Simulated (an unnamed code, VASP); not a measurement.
## TaSe2: VASP beside the unnamed code

Aim: how closely do two programs agree when they are given the same cell, functional and k mesh?

Method: plane waves, with VASP 6.6.1 beside it; single point at PBEsol, in the unnamed code.

## Step 1: Starting point

It takes space group P6_3/mmc (No. 194, hexagonal). The conventional cell has a = 3.430 Å, b = 3.430 Å, c = 12.710 Å, α = 90.00°, β = 90.00°, γ = 120.00°. Nearest to Ta lie 6 Se at 2.60 Å. Se has 3 Ta at 2.60 Å nearest. Farther neighbours and most contacts between anions are not listed.

Coordinates:

```cif
data_structure
_symmetry_space_group_name_H-M 'P 1'
_symmetry_Int_Tables_number 1
_cell_length_a 3.4300
_cell_length_b 3.4300
_cell_length_c 12.7100
_cell_angle_alpha 90.000
_cell_angle_beta 90.000
_cell_angle_gamma 120.000
_cell_volume 129.50
loop_
_atom_site_label
_atom_site_type_symbol
_atom_site_fract_x
_atom_site_fract_y
_atom_site_fract_z
_atom_site_occupancy
Ta1 Ta 0.00000 0.00000 0.75000 1
Ta2 Ta 0.00000 0.00000 0.25000 1
Se3 Se 0.66667 0.33333 0.88200 1
Se4 Se 0.33333 0.66667 0.38200 1
Se5 Se 0.66667 0.33333 0.61800 1
Se6 Se 0.33333 0.66667 0.11800 1
```

## Step 2: VASP: single point, PBEsol

With cell and atoms fixed, the geometry can't cause a difference; cores, projectors, grids and the points listed under the comparison can.

Lines of VASP's logs that name or quote its potential files are left out.

File INCAR:

```
SYSTEM = TaSe2
PREC = Accurate
ENCUT = 400
EDIFF = 1E-05
NELM = 100
ISMEAR = 0
SIGMA = 0.05
LREAL = .FALSE.
ALGO = Normal
GGA = PS
NBANDS = 29
LASPH = .TRUE.
LORBIT = 11
LWAVE = .FALSE.
LCHARG = .FALSE.
KPAR = 8
```

File POSCAR:

```
TaSe2
1.0
    3.4300000000      0.0000000000      0.0000000000
   -1.7150000000      2.9704671350      0.0000000000
    0.0000000000      0.0000000000     12.7100000000
Ta Se
2 4
Direct
    0.0000000000      0.0000000000      0.7500000000
    0.0000000000      0.0000000000      0.2500000000
    0.6666666667      0.3333333333      0.8820000000
    0.3333333333      0.6666666667      0.3820000000
    0.6666666667      0.3333333333      0.6180000000
    0.3333333333      0.6666666667      0.1180000000
```

File KPOINTS:

```
Automatic mesh
0
Gamma
8 8 2
0 0 0
```

Potentials, in the order of the species: Ta_pv and Se (PBE family, release 64).

Command:

```bash
> mpirun -np 8 vasp_std
```

Numbers of over 12 decimals in the logs are rounded to 6 here.

The log of the run:

```text
[banner, memory and clock lines left out]
running    8 mpi-ranks, on    1 nodes
 distrk:  each k-point on    1 cores,    8 groups
 distr:  one band on    1 cores,    1 groups

 POSCAR found type information on POSCAR TaSe
 POSCAR found :  2 types and       6 ions
|                                                                             |
|           W    W    AA    RRRRR   N    N  II  N    N   GGGG   !!!           |
|           W    W   A  A   R    R  NN   N  II  NN   N  G    G  !!!           |
|           W    W  A    A  R    R  N N  N  II  N N  N  G       !!!           |
|           W WW W  AAAAAA  RRRRR   N  N N  II  N  N N  G  GGG   !            |
|           WW  WW  A    A  R   R   N   NN  II  N   NN  G    G                |
|           W    W  A    A  R    R  N    N  II  N    N   GGGG   !!!           |
|                                                                             |
|     For optimal performance we recommend to set                             |
|       NCORE = 2 up to number-of-cores-per-socket                            |
|     NCORE specifies how many cores store one orbital (NPAR=cpu/NCORE).      |
|     This setting can greatly improve the performance of VASP for DFT.       |
|     The default, NCORE=1 might be grossly inefficient on modern             |
|     multi-core architectures or massively parallel machines. Do your        |
|     Unfortunately you need to use the default for GW and RPA                |
|     calculations (for HF NCORE is supported but not extensively tested      |
|     yet).                                                                   |
|                                                                             |

|                                                                             |
|               ----> ADVICE to this user running VASP <----                  |
|                                                                             |
|     You enforced a specific xc type in the INCAR file but a different       |
|     [... a line on the potential file left out ...]
|     I HOPE YOU KNOW WHAT YOU ARE DOING!                                     |
|                                                                             |

 LDA part: xc-table for (Slater+PW92), standard interpolation
 POSCAR, INCAR and KPOINTS ok, starting setup
 FFT: planning ... GRIDC
 FFT: planning ... GRID_SOFT
 FFT: planning ... GRID
 WAVECAR not read
 entering main loop
       N       E                     dE             d eps       ncg     rms          rms(c)
DAV:   1     0.300311676490E+03    0.30031E+03   -0.20257E+04  1280   0.120E+03
DAV:   2    -0.289004665255E+02   -0.32921E+03   -0.31875E+03  1428   0.307E+02
DAV:   3    -0.472578072647E+02   -0.18357E+02   -0.18087E+02  1432   0.668E+01
DAV:   4    -0.476817676088E+02   -0.42396E+00   -0.41597E+00  1456   0.961E+00
DAV:   5    -0.476907329092E+02   -0.89653E-02   -0.89559E-02  1439   0.126E+00    0.219E+01
DAV:   6    -0.457967287425E+02    0.18940E+01   -0.88158E+00  1389   0.149E+01    0.103E+01
DAV:   7    -0.455906450680E+02    0.20608E+00   -0.27207E+00  1411   0.667E+00    0.403E+00
DAV:   8    -0.454858121812E+02    0.10483E+00   -0.42517E-01  1477   0.358E+00    0.697E-01
DAV:   9    -0.454846570400E+02    0.11551E-02   -0.35160E-02  1529   0.869E-01    0.322E-01
DAV:  10    -0.454837623740E+02    0.89467E-03   -0.12642E-02  1483   0.622E-01    0.132E-01
DAV:  11    -0.454836011312E+02    0.16124E-03   -0.18498E-03  1494   0.228E-01    0.707E-02
DAV:  12    -0.454836097168E+02   -0.85857E-05   -0.84912E-05  1417   0.601E-02
   1 F= -.45483610E+02 E0= -.45480161E+02  d E =-.689644E-02
```

From OUTCAR (step 2):

```text
ion  position               nearest neighbor table
   1  0.000  0.000  0.750-   3 2.60   5 2.60   3 2.60   5 2.60   3 2.60   5 2.60
   2  0.000  0.000  0.250-   4 2.60   6 2.60   4 2.60   6 2.60   4 2.60   6 2.60
   3  0.667  0.333  0.882-   1 2.60   1 2.60   1 2.60
   4  0.333  0.667  0.382-   2 2.60   2 2.60   2 2.60
   5  0.667  0.333  0.618-   1 2.60   1 2.60   1 2.60
   6  0.333  0.667  0.118-   2 2.60   2 2.60   2 2.60

  LATTYP: Found a hexagonal cell.
 ALAT       =     3.4300000000
 C/A-ratio  =     3.7055393586

 Subroutine GETGRP returns: Found 24 space group operations
 (whereof 12 operations were pure point group operations)

The static configuration has the point symmetry D_3d.
 The point group associated with its full space group is D_6h.

 Found     20 irreducible k-points:

   k-points           NKPTS =     20   k-points in BZ     NKDIM =     20   number of bands    NBANDS=     29

   dimension x,y,z NGX =    24 NGY =   24 NGZ =   84
   dimension x,y,z NGXF=    48 NGYF=   48 NGZF=  168

   ENCUT  =  400.0 eV  29.40 Ry    5.42 a.u.   5.59  5.59 20.73*2*pi/ulx,y,z

   NELECT =      46.0000    total number of electrons

 k-points in reciprocal lattice and weights: Automatic mesh
   0.00000000  0.00000000  0.00000000       0.008
   0.12500000  0.00000000  0.00000000       0.047
   0.25000000  0.00000000  0.00000000       0.047
   0.37500000  0.00000000  0.00000000       0.047
   0.50000000  0.00000000  0.00000000       0.023
   0.12500000  0.12500000  0.00000000       0.047
   0.25000000  0.12500000  0.00000000       0.094
   0.37500000  0.12500000  0.00000000       0.094
   0.25000000  0.25000000  0.00000000       0.047
[...]
0.25000000  0.25000000  0.50000000       0.047
   0.37500000  0.25000000  0.50000000       0.047

 average (electrostatic) potential at core
       1 -38.5180       2 -38.5180       3 -53.6347       4 -53.6347       5 -53.6347
       6 -53.6347

 E-fermi :   4.1308

 k-point     1 :       0.0000    0.0000    0.0000
  band No.  band energies     occupation
    ...
     18       3.2427      2.00000
     19       3.2427      2.00000
     20       3.2909      2.00000
     21       3.2909      2.00000
     22       4.0433      1.98672
     23       4.3187      0.00000
     24       5.4039      0.00000
     25       7.2107      0.00000
     26       7.2112      0.00000
     27       7.3468      0.00000
    ...

 k-point     2 :       0.1250    0.0000    0.0000
  band No.  band energies     occupation
    ...
     18       2.5606      2.00000
     19       2.8630      2.00000
     20       2.9686      2.00000
     21       2.9744      2.00000
     22       4.0008      1.99977
     23       4.2853      0.00001
     24       4.9273      0.00000
     25       6.7406      0.00000
     26       7.0870      0.00000
     27       7.1000      0.00000
    ...

 k-point     3 :       0.2500    0.0000    0.0000
  band No.  band energies     occupation
    ...
     20       2.6780      2.00000
     21       2.8352      2.00000
     22       3.6218      2.00000
     23       3.8039      2.00000
     24       4.1109      1.42791
     25       6.3423      0.00000
     26       6.8596      0.00000
     27       7.1582      0.00000
     28       7.1697      0.00000
     29       7.5879      0.00000

  Total       -0.9991376     -0.9991376     -0.6606860      0.0000000      0.0000000      0.0000000
  in kB      -12.3615086    -12.3615086     -8.1741249      0.0000000      0.0000000      0.0000000
  external PRESSURE =     -10.9657141 kB  Pullay stress =       0.0000000 kB

  energy-cutoff  :      400.00
  volume of cell :      129.50
      direct lattice vectors                 reciprocal lattice vectors
     3.430000000  0.000000000  0.000000000     0.291545190  0.168323694  0.000000000
    -1.715000000  2.970467135  0.000000000     0.000000000  0.336647387  0.000000000
     0.000000000  0.000000000 12.710000000     0.000000000  0.000000000  0.078678206

 POSITION                                       TOTAL-FORCE (eV/Angst)
 -----------------------------------------------------------------------------------
      0.00000      0.00000      9.53250        -0.000000     -0.000000      0.000000
      0.00000      0.00000      3.17750        -0.000000     -0.000000      0.000000
      1.71500      0.99016     11.21022         0.000000     -0.000000     -0.108213
     -0.00000      1.98031      4.85522         0.000000      0.000000     -0.108213
      1.71500      0.99016      7.85478         0.000000     -0.000000      0.108213
     -0.00000      1.98031      1.49978        -0.000000      0.000000      0.108213
 -----------------------------------------------------------------------------------
    total drift:                                0.000000      0.000000      0.000000

  FREE ENERGIE OF THE ION-ELECTRON SYSTEM (eV)
  ---------------------------------------------------
  free  energy   TOTEN  =       -45.4836097168 eV

  energy  without entropy=      -45.4767132753  energy(sigma->0) =      -45.48016150

 total charge
# of ion       s       p       d       tot
------------------------------------------
    1        0.289   6.180   2.319   8.788
    2        0.289   6.180   2.319   8.788
    3        1.471   2.355   0.056   3.882
    4        1.471   2.355   0.056   3.882
    5        1.471   2.355   0.056   3.882
    6        1.471   2.355   0.056   3.882
--------------------------------------------------
tot          6.463  21.781   4.860  33.105

[... 3 further parts left out ...]
```

The run ends at a pressure of -1.10 GPa, with forces up to 0.11 eV/Å.

## Step 3: unnamed code: single point, PBEsol

The unnamed code runs on its default PAW (the set named soft_2) files.

The same cell, functional, mesh and smearing now go to the unnamed code, which takes its cutoff from its data sets.

File input.yaml:

```yaml
crystal:
  lattice:
    - [3.43, 0.0, 0.0]
    - [-1.715, 2.970467135, 0.0]
    - [0.0, 0.0, 12.71]
  atoms:
    - { symbol: Ta, position: [0.0, 0.0, 0.75] }
    - { symbol: Ta, position: [0.0, 0.0, 0.25] }
    - { symbol: Se, position: [0.6666666667, 0.3333333333, 0.882] }
    - { symbol: Se, position: [0.3333333333, 0.6666666667, 0.382] }
    - { symbol: Se, position: [0.6666666667, 0.3333333333, 0.618] }
    - { symbol: Se, position: [0.3333333333, 0.6666666667, 0.118] }
hamiltonian:
  xc: pbesol
  pseudopotentials: { kind: paw }
kpoints:
  mp_grid: { grid: [8, 8, 2] }
scf:
  occupations: { method: gaussian, width: 0.05 }
  n_extra_bands: 5
output:
  forces: true
  stress: true
  eigenvalues: true
```

Command:

```bash
> dft run input.yaml --threads 4 --pin off --max-ram 9216MiB --backend cpu --events-out ev --progress --plain --runs-dir out
```

The log of the run:

```text
scf.n_extra_bands = 5 over 45 filled bands (N_el = 90.0): the run solves 50 bands
Engine: dft, aarch64-unknown-linux-gnu
Pseudopotentials: kind: paw
Pseudopotential: Ta, paw, valence charge 13, recommended cutoff 420 eV (normal), Ta.paw
Pseudopotential: Se, paw, valence charge 16, recommended cutoff 420 eV (normal), Se.paw
Functional definition: PBEsol
  exchange = pbesol_x
  correlation = pbesol_c
Crystal: 6 atoms, lattice volume = 129.498 Å³
Basis set: ecut = 420 eV, 2515 PW (Γ), exchange–correlation on 48×48×180 points (8 copies of the dense FFT grid, shifted against one another)
Bands: 50, of which v1, the nominal top of the filled ones, is band 45 counted from 1 (44 counted from 0)
Symmetry: 24 space group operations
Space group: P63/mmc (ITA 194), of the structure as read, at distance tolerance 5.1e-5 Å
k-points: 20 of 128
Non-local potential: Ta, projectors of the file, l = 0: 3, l = 1: 2, l = 2: 2, l = 3: 1
Non-local potential: Se, projectors of the file, l = 0: 2, l = 1: 2, l = 2: 3, l = 3: 1
PAW form: soft (Blöchl's): semilocal exchange-correlation on the pseudo side does not see the compensation charge
PAW frozen core: Ta, regenerated for the run's functional, and the local potential with it (the file was generated under x = pbe(κ = 0.804, μ = 0.219515), c = pbe(β = 0.066725))
PAW frozen core: Se, regenerated for the run's functional, and the local potential with it (the file was generated under x = pbe(κ = 0.804, μ = 0.219515), c = pbe(β = 0.066725))
PAW one-centre angular grid: Ta, 590 points (default); XC on 64 Gauss nodes
PAW one-centre angular grid: Se, 590 points (default); XC on 64 Gauss nodes
Initial density: superposition of atomic densities (neutral atoms: chi_scale 0, normalization atom), corrected by the library's trained network
Initial wavefunctions: pseudopotential atomic-orbital guess
Functional: x = pbesol(κ = 0.804, μ = 0.123457), c = pbesol(β = 0.046)
SCF iter   1: F=—  HF=-41314.834445 eV  |F-HF|=—  |Δ(HF+E_count)|=         —  Δρ=3.85e-3  dr2=1.45e-2  ethr=1.77e-3  ⟨swp⟩=5.8  Hψ=3732  notcnv=0
preconditioner: auto → LDOS  [insulator: Δε(μ)=0.055 eV  Ē_g=7.597 eV  σ=0.050 eV  W_gap=0.56  n_scr=40 (ndim 8)  ℏωp=19.0 eV  f_vac=0.028  D(μ)=5.15/eV (n_scr^D=52)  ε∞_Penn≈7.3  β→1.0]
SCF iter   2: F=—  HF=-41314.840143 eV  |F-HF|=—  |Δ(HF+E_count)|=   5.70e-3  Δρ=1.13e-3  dr2=1.81e-3  ethr=1.61e-5  ⟨swp⟩=2.0  Hψ=2131  notcnv=0  defer=9
SCF iter   3: F=—  HF=-41314.839404 eV  |F-HF|=—  |Δ(HF+E_count)|=   7.38e-4  Δρ=5.11e-4  dr2=4.56e-4  ethr=2.01e-6  ⟨swp⟩=2.0  Hψ=1851  notcnv=0  defer=9
SCF iter   4: F=—  HF=-41314.839211 eV  |F-HF|=—  |Δ(HF+E_count)|=   1.93e-4  Δρ=1.89e-4  dr2=7.65e-5  ethr=5.06e-7  ⟨swp⟩=2.0  Hψ=1848  notcnv=0  defer=9
SCF iter   5: F=—  HF=-41314.839193 eV  |F-HF|=—  |Δ(HF+E_count)|=   1.82e-5  Δρ=5.28e-5  dr2=3.54e-6  ethr=8.50e-8  ⟨swp⟩=3.0  Hψ=1866  notcnv=0  defer=9
SCF iter   6: F=—  HF=-41314.839193 eV  |F-HF|=—  |Δ(HF+E_count)|=   5.73e-8  Δρ=9.62e-6  dr2=3.12e-7  ethr=3.93e-9  ⟨swp⟩=3.0  Hψ=1910  notcnv=0  defer=9
SCF iter   7: F=-41314.839193 eV  HF=-41314.839193 eV  |F-HF|=6.43e-9  |Δ(HF+E_count)|=   3.33e-8  Δρ=2.38e-6  dr2=8.62e-9  ethr=1.11e-10  ⟨swp⟩=5.3  Hψ=3574  notcnv=0
SCF 1 converged in 7 iterations: F = -41314.839193 eV  dr2 = 8.62e-9
  greatest PAW one-centre occupation: 1.000 electrons in one spin orbital (limit 2), on the Se atom at site 5 (counted from 0), in its partial waves of l = 2
SCF converged after 7 iterations
Free energy (F): -41314.839193 eV
Harris-Foulkes:  -41314.839193 eV  (|F-HF|=6.43e-9)
Internal energy: -41314.832263 eV  (E = F + TS)
E sigma→0 (E₀):  -41314.835728 eV
Entropy (-TS):   -0.006929 eV (-1.155 meV/atom)
Fermi energy:    11.329719 eV
--- Per-component energies (eV) ---
  E_band       = -1731.777375
  E_kinetic    = 1208.028373
  E_local      = -10999.455531  (includes V_loc(G=0)·N_el)
  E_nonlocal   = -2336.588702
  E_hartree    = 5278.736991
  E_xc         = -848.766000
  E_vxc        = -801.933106  (∫ρ·V_xc dr)
  E_paw        = -24016.329025  (= ΣΔE_a)
  E_vpaw       = 640.700939  (= ΣTr[D̂ρ^β])
  E_aug_tail   = -0.002006  (compensation charges beyond the density's cutoff)
  E_ewald      = -9604.917458
  E_core_change = 4.461095  (= ΣΔE_core)
  E_smearing   = -0.006929  (= −TS)
  E_closure    = -0.000000  (closes the sum)
  Σ components = -41314.839193   (vs F -41314.839193, Δ=0.00e0)
--- Forces (eV/Å), atoms counted from 1 ---
  atom   1  Ta     0.00000000     0.00000000     0.00000000
  atom   2  Ta    -0.00000000    -0.00000000    -0.00000000
  atom   3  Se     0.00000000     0.00000000    -0.15168723
  atom   4  Se    -0.00000000    -0.00000000    -0.15168723
  atom   5  Se    -0.00000000     0.00000000     0.15168723
  atom   6  Se    -0.00000000    -0.00000000     0.15168723
  max |Σ_I F_I| component: 5.55e-17 eV/Å
--- Stress (GPa, compression-positive) ---
       -1.440581      -0.000000      -0.000000
        0.000000      -1.440581       0.000000
       -0.000000       0.000000      -1.162037
  P = ⅓ Tr σ = -1.3477 GPa (-13.477 kbar)
--- Band table (eV; the first three rows and the last of 20) ---
  k-point 0: bands = [... 41 lower, 10.4883, 10.4883, 11.2299, 11.5182, 12.5990, 14.4066, 14.4066, 14.5382, ... 1 higher]
  k-point 1: bands = [... 41 lower, 10.4649, 10.4649, 10.4649, 12.3643, 12.3643, 14.4526, 14.4526, 14.4526, ... 1 higher]
  k-point 2: bands = [... 41 lower, 10.1666, 10.1699, 11.1872, 11.4848, 12.1235, 13.9362, 14.2844, 14.2938, ... 1 higher]
  k-point 19: bands = [... 41 lower, 8.4733, 9.5290, 9.5290, 11.8316, 11.8316, 13.7566, 13.7566, 14.7325, ... 1 higher]
```

The job ended after 3.4 s (4 threads of Arm Neoverse N1, shared host; peak memory 0.53 GiB; 12 s of CPU time).

The run ends at a pressure of -1.35 GPa, with forces up to 0.15 eV/Å.

## Step 4: Side by side

Known differences besides the PAW data sets themselves: the data sets hold 90 valence electrons in the unnamed code (default PAW (the set named soft_2) files) and 46 in VASP; the cutoff is 420 eV in the unnamed code and 400 eV in VASP; the unnamed code makes its cores anew for this functional, VASP keeps those of its PBE data sets. Total energies have different zeros and are not compared.

Compared:

```tsv
quantity	unnamed code	VASP	difference
pressure (GPa)	-1.35	-1.10	-0.25
```

Forces (eV/Å; atoms numbered as in POSCAR):

```tsv
atom	unnamed code x, y, z	VASP x, y, z
Ta1	0.000, 0.000, 0.000	0.000, 0.000, 0.000
Ta2	0.000, 0.000, 0.000	0.000, 0.000, 0.000
Se3	0.000, 0.000, -0.152	0.000, 0.000, -0.108
Se4	0.000, 0.000, -0.152	0.000, 0.000, -0.108
Se5	0.000, 0.000, 0.152	0.000, 0.000, 0.108
Se6	0.000, 0.000, 0.152	0.000, 0.000, 0.108
```

The forces differ by 20 meV/Å r.m.s., which is 40.2 % of the r.m.s. force of 0.05 eV/Å (both taken over all components).

## Step 5: What moves the difference

The difference is large enough to ask for its cause, so further runs change the set-up of one program at a time, as the table lists.

```tsv
run	r.m.s. force difference (meV/Å)
as above	20
cores kept as stored, as VASP does, whose cores stay as stored	19
The unnamed code's larger PAW set (cutoff 640 eV)	16
norm-conserving potentials (cutoff 1170 eV)	16
```

Wall times of the further runs, in the table's order: the unnamed code 4.3 s, the unnamed code 11 s and the unnamed code 22 s, on 4 threads of Arm Neoverse N1, shared host.

## Step 6: What came out

```json
{"r.m.s. force difference (single point, PBEsol)": "20 meV/Å"}
```

In words: The r.m.s. force difference is 20 meV/Å (single point, PBEsol), beyond the 12 meV/Å picked in this series as the mark of a large difference. For single point, PBEsol: no further run halves the r.m.s. force difference; only the unnamed code's side was varied, and the unnamed code's runs with other potentials lie closer to each other than to VASP, which for this quantity points to VASP's side; this was not tested here. 1 further run on this material is not shown. Differences of this kind measure data sets and numerical settings, not the functional's error against experiment.

[Lines on the potential files, build, host, timing and source positions are cut from VASP's logs without a mark.]

[Logs are printed without paths, hosts, clocks, repeated set-up lines and the standing remarks that a program may print on its own settings, such as how far it seeks lower states.]

[Hosts, paths, dates, database ids (printed as entryN), source tags and the programs' standing remarks are cut or masked in the printed files.]
